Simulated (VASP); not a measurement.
# NbRu (P4/mmm) in VASP: a series of runs, part 2 of 2

VASP 6.6.1. The steps go on from the part before.

## Step 4: Single point, r2SCAN (strain -0.050 along x and y, +0.025 along z)

POSCAR

```
NbRu
1.0
    3.0248000000      0.0000000000      0.0000000000
    0.0000000000      3.0248000000      0.0000000000
    0.0000000000      0.0000000000      3.2636000000
Nb Ru
1 1
Direct
    0.0000000000      0.0000000000      0.0000000000
    0.5000000000      0.5000000000      0.5000000000
```

INCAR.step1

```
PREC = Accurate
ENCUT = 520
ISMEAR = 0
SIGMA = 0.15
LREAL = False
LASPH = True
NELM = 60
NBANDS = 20
GGA = PE
ALGO = Normal
EDIFF = 1E-4
LWAVE = True
LCHARG = False
```

INCAR.step2

```
PREC = Accurate
ENCUT = 520
EDIFF = 1E-7
ISMEAR = 0
SIGMA = 0.15
LREAL = False
LASPH = True
NELM = 60
ALGO = Normal
ISIF = 2
LWAVE = False
LCHARG = False
METAGGA = R2SCAN
LMIXTAU = True
NBANDS = 20
ISTART = 1
```

KPOINTS

```
Automatic mesh
0
Gamma
  16 16 16
```

Potentials or basis: VASP PAW PBE potentials, release 64 (Nb_sv, Ru_pv).

Command:

```
cat potpaw_PBE.64/Nb_sv/POTCAR potpaw_PBE.64/Ru_pv/POTCAR > POTCAR
cp INCAR.step1 INCAR
mpirun -np 1 vasp_std > vasp.out
cp INCAR.step2 INCAR
mpirun -np 1 vasp_std > vasp.out
```

OUTCAR:

```text
PREC = Accurate
   ENCUT = 520
   EDIFF = 1E-7
   ISMEAR = 0
   LREAL = False
   LASPH = True
   NELM = 60
   ISIF = 2
   METAGGA = R2SCAN
   ISTART = 1

 ion  position               nearest neighbor table
   1  0.000  0.000  0.000-   2 2.69   2 2.69   2 2.69   2 2.69   2 2.69   2 2.69   2 2.69   2 2.69

   2  0.500  0.500  0.500-   1 2.69   1 2.69   1 2.69   1 2.69   1 2.69   1 2.69   1 2.69   1 2.69

  LATTYP: Found a simple tetragonal cell.
 ALAT       =     3.0248000000
 C/A-ratio  =     1.0789473684

  Lattice vectors:

 A1 = (   3.0248000000,   0.0000000000,   0.0000000000)
 A2 = (   0.0000000000,   3.0248000000,   0.0000000000)
 A3 = (   0.0000000000,   0.0000000000,   3.2636000000)

Analysis of symmetry for initial positions (statically):
=====================================================================
 Subroutine PRICEL returns:
 Original cell was already a primitive cell.

 Routine SETGRP: Setting up the symmetry group for a
 simple tetragonal supercell.

 Subroutine GETGRP returns: Found 16 space group operations
 (whereof 16 operations were pure point group operations)
 out of a pool of 16 trial point group operations.

The static configuration has the point symmetry D_4h.

Analysis of symmetry for dynamics (positions and initial velocities):
=====================================================================
 Subroutine PRICEL returns:
 Original cell was already a primitive cell.

 Routine SETGRP: Setting up the symmetry group for a
 simple tetragonal supercell.

 Subroutine GETGRP returns: Found 16 space group operations
 (whereof 16 operations were pure point group operations)
 out of a pool of 16 trial point group operations.

The dynamic configuration has the point symmetry D_4h.

 Subroutine INISYM returns: Found 16 space group operations
 (whereof 16 operations are pure point group operations),
 and found     1 'primitive' translations

----------------------------------------------------------------------------------------

                                     Primitive cell

  volume of cell :      29.8600

  direct lattice vectors                    reciprocal lattice vectors
     3.024800000  0.000000000  0.000000000     0.330600370  0.000000000  0.000000000
     0.000000000  3.024800000  0.000000000     0.000000000  0.330600370  0.000000000
     0.000000000  0.000000000  3.263600000     0.000000000  0.000000000  0.306410099

  length of vectors
     3.024800000  3.024800000  3.263600000     0.330600370  0.330600370  0.306410099

  position of ions in fractional coordinates (direct lattice)
     0.000000000  0.000000000  0.000000000
     0.500000000  0.500000000  0.500000000

  ion indices of the primitive-cell ions
   primitive index   ion index
                 1           1
                 2           2

----------------------------------------------------------------------------------------

 KPOINTS: Automatic mesh

Automatic generation of k-mesh.
 Grid dimensions read from file:
 generate k-points for:   16   16   16

 Generating k-lattice:

  Cartesian coordinates                     Fractional coordinates (reciprocal lattice)
     0.020662523  0.000000000  0.000000000     0.062500000  0.000000000  0.000000000
     0.000000000  0.020662523  0.000000000     0.000000000  0.062500000  0.000000000
     0.000000000  0.000000000  0.019150631     0.000000000  0.000000000  0.062500000

  Length of vectors
     0.020662523  0.020662523  0.019150631

  Shift w.r.t. Gamma in fractional coordinates (k-lattice)
     0.000000000  0.000000000  0.000000000

 Subroutine IBZKPT returns following result:
 ===========================================

 Found    405 irreducible k-points:

 Following reciprocal coordinates:
            Coordinates               Weight
  0.000000  0.000000  0.000000      1.000000
  0.062500  0.000000  0.000000      4.000000
  0.125000  0.000000  0.000000      4.000000
  0.187500  0.000000  0.000000      4.000000
  0.250000  0.000000  0.000000      4.000000
  0.312500  0.000000  0.000000      4.000000
[... 16 lines left out ...]
  0.437500  0.125000  0.000000      8.000000
  0.500000  0.125000  0.000000      4.000000
 [... further k-points ...]
   k-points           NKPTS =    405   k-points in BZ     NKDIM =    405   number of bands    NBANDS=     20
   number of dos      NEDOS =    301   number of ions     NIONS =      2
   total plane-waves  NPLWV =  13824
   dimension x,y,z NGX =    24 NGY =   24 NGZ =   24
   dimension x,y,z NGXF=    48 NGYF=   48 NGZF=   48
   ions per type =               1   1
   NGX,Y,Z   is equivalent  to a cutoff of  13.19, 13.19, 12.23 a.u.
   NGXF,Y,Z  is equivalent  to a cutoff of  26.38, 26.38, 24.45 a.u.
 SYSTEM =  unknown system
   PREC   = accura    normal or accurate (medium, high low for compatibility)
   ISTART =      1    job   : 0-new  1-cont  2-samecut
   ICHARG =      0    charge: 1-file 2-atom 10-const
   ISPIN  =      1    spin polarized calculation?
   LNONCOLLINEAR =      F non collinear calculations
   LSORBIT =      F    spin-orbit coupling
   LASPH  =      T    aspherical Exc in radial PAW
   ENCUT  =  520.0 eV  38.22 Ry    6.18 a.u.   5.62  5.62  6.07*2*pi/ulx,y,z
   NELM   =     60;   NELMIN=  2; NELMDL=  0     # of ELM steps
   EDIFF  = 0.1E-06   stopping-criterion for ELM
   LREAL  =      F    real-space projection
   EDIFFG = 0.1E-05   stopping-criterion for IOM
   NSW    =      0    number of steps for IOM
   IBRION =     -1    ionic relax: 0-MD 1-quasi-New 2-CG
   NFREE  =      0    steps in history (QN), initial steepest desc. (CG)
   ISIF   =      2    stress and relaxation
   ISYM   =      2    0-nonsym 1-usesym 2-fastsym
   POTIM  = 0.5000    time-step for ionic-motion
   TEBEG  =    0.0;   TEEND  =   0.0 temperature during run
   PSTRESS=    0.0 pullay stress
   NELECT =      27.0000    total number of electrons
   NUPDOWN=      -1.0000    fix difference up-down
   EMIN   =  10.00;   EMAX   =-10.00  energy-range for DOS
   EFERMI =   0.00;   METHOD = LEGACY
   ISMEAR =     0;   SIGMA  =   0.15  broadening in eV -4-tet -1-fermi 0-gaus
   EFERMI_NEDOS =   21; number of points for ismear=-14 and -15
   IALGO  =     38    algorithm
   IMIX   =      4    mixing-type and parameters
     AMIX     =   0.40;   BMIX     =  1.00
     AMIX_MAG =   1.60;   BMIX_MAG =  1.00
  volume/ion in A,a.u.               =      14.93       100.75
  Fermi-wavevector in a.u.,A,eV,Ry     =   1.583067  2.991563 34.097582  2.506102
  Thomas-Fermi vector in A             =   2.682894
   LORBIT       =      0    0 simple, 1 ext, 2 COOP (PROOUT), +10 PAW based schemes
   METAGGA = R2SCAN    functional components
   LHFCALC =     F    Hartree Fock is set to
   AEXX    =    0.0000 exact exchange contribution
   IVDW    =     0    specifies the selected vdW correction
   LEPSILON=     F    determine dielectric tensor
   LRPA    =     F    only Hartree local field effects (RPA)
 non-spin polarized calculation
 Gauss-broadening in eV      SIGMA  =   0.15
  energy-cutoff  :      520.00
  volume of cell :       29.86
 maximum number of plane-waves:       836
 NGX is ok and might be reduce to    24
   NGX = 11   NGY = 11   NGZ = 13

 number of electron      27.0000000 magnetization

 Free energy of the ion-electron system (eV)
  ---------------------------------------------------
  ext. energy  EPLUGINS =         0.00000000
  ---------------------------------------------------
  free energy    TOTEN  =       -50.66622128 eV

  energy without entropy =      -50.64330291  energy(sigma->0) =      -50.65476209

 E-fermi :  13.5043     XC(G=0): -14.7645

 val. band max:       13.4999079560   @ k =   0.2500   0.0000   0.1875
 cond. band min:      13.5046285725   @ k =   0.2500   0.1875   0.4375
 fundamental gap:      0.0047206165
 Fermi energy:        13.5042651548

 k-point     1 :       0.0000    0.0000    0.0000
  band No.  band energies     occupation
      1     -43.8311      2.00000
      2     -31.0148      2.00000
      3     -30.9605      2.00000
      4     -30.9605      2.00000
      5     -19.0224      2.00000
      6     -18.8829      2.00000
[... 12 lines left out ...]
     19      21.4808      0.00000
     20      22.4273      0.00000
[... 507 lines left out ...]
 k-point    24 :       0.5000    0.1250    0.0000
  band No.  band energies     occupation
      1     -43.7676      2.00000
      2     -31.1334      2.00000
      3     -30.9793      2.00000
      4     -30.9663      2.00000
      5     -19.5299      2.00000
      6     -19.0046      2.00000
[... 12 lines left out ...]
     19      19.0239      0.00000
     20      22.1362      0.00000

 [... further k-points ...]

------------------------ aborting loop because EDIFF is reached ----------------------------------------

  FORCE on cell =-STRESS in cart. coord.  units (eV):
  Direction    XX          YY          ZZ          XY          YZ          ZX
  --------------------------------------------------------------------------------------
  -------------------------------------------------------------------------------------
  Total        2.7258943      2.7258943      3.3929397      0.0000000      0.0000000     -0.0000000
  in kB      146.2612687    146.2612687    182.0524234      0.0000000      0.0000000     -0.0000000
  external PRESSURE =     158.1916536 kB  Pullay stress =       0.0000000 kB

 VOLUME and BASIS-vectors are now :
 -----------------------------------------------------------------------------
  energy-cutoff  :      520.00
  volume of cell :       29.86
      direct lattice vectors                 reciprocal lattice vectors
     3.024800000  0.000000000  0.000000000     0.330600370  0.000000000  0.000000000
     0.000000000  3.024800000  0.000000000     0.000000000  0.330600370  0.000000000
     0.000000000  0.000000000  3.263600000     0.000000000  0.000000000  0.306410099

 POSITION                                       TOTAL-FORCE (eV/Angst)
 -----------------------------------------------------------------------------------
      0.00000      0.00000      0.00000         0.000000      0.000000      0.000000
      1.51240      1.51240      1.63180         0.000000      0.000000      0.000000
 -----------------------------------------------------------------------------------
    total drift:                                0.000000      0.000000     -0.000000

  FREE ENERGIE OF THE ION-ELECTRON SYSTEM (eV)
  ---------------------------------------------------
  free  energy   TOTEN  =       -50.6662212794 eV

  energy  without entropy=      -50.6433029105  energy(sigma->0) =      -50.65476209
```

OUTCAR.step1:

```text
PREC = Accurate
   ENCUT = 520
   ISMEAR = 0
   LREAL = False
   LASPH = True
[... 776 lines left out ...]
      0.00000      0.00000      0.00000         0.000000      0.000000      0.000000
      1.51240      1.51240      1.63180         0.000000      0.000000      0.000000
 -----------------------------------------------------------------------------------
    total drift:                                0.000000      0.000000     -0.000000

  FREE ENERGIE OF THE ION-ELECTRON SYSTEM (eV)
  ---------------------------------------------------
  free  energy   TOTEN  =       -19.7314871984 eV

  energy  without entropy=      -19.7062384361  energy(sigma->0) =      -19.71886282
```

Run time: 9.1 min. Hardware: 1 thread of Oxide Virtual Turin-like, shared host; peak memory 0.31 GiB.

Results:

| Property | Result |
| --- | --- |
| Free energy | -50.6662 eV |
| Pressure | 15.8 GPa |
| Band gap on the k mesh | zero (an odd number of electrons rules out a gap without spin polarisation) |

Stress tensor (GPa, compression positive):
```
14.63  0.00  0.00
 0.00 14.63  0.00
 0.00  0.00 18.21
```

Caveat: the cell differs from its parent crystal (strain -0.050 along x and y, +0.025 along z); the cell stands under pressure; the PAW data sets were made with another functional, which shifts forces and pressure a little.

## Step 5: Overview

| cell | gap on the mesh (eV) | pressure (GPa) |
| --- | --- | --- |
| a = 3.025, b = 3.025, c = 3.184 Å, 2 atoms | none | 23.9 |
| a = 3.104, b = 3.104, c = 3.025 Å, 2 atoms | none | 23.5 |
| a = 3.025, b = 3.025, c = 3.264 Å, 2 atoms | none | 15.8 |

Alike in all rows: task single point; level r2SCAN; potentials or basis VASP PAW PBE potentials, release 64 (Nb_sv, Ru_pv); no spin polarisation; k mesh 16 × 16 × 16; cutoff (eV) 520; smearing gaussian 0.15 eV.

Caveats: the cell stands under pressure; the PAW data sets were made with another functional, which shifts forces and pressure a little.

Total energies depend on the potentials used, so only differences within one code and one set of settings carry meaning.
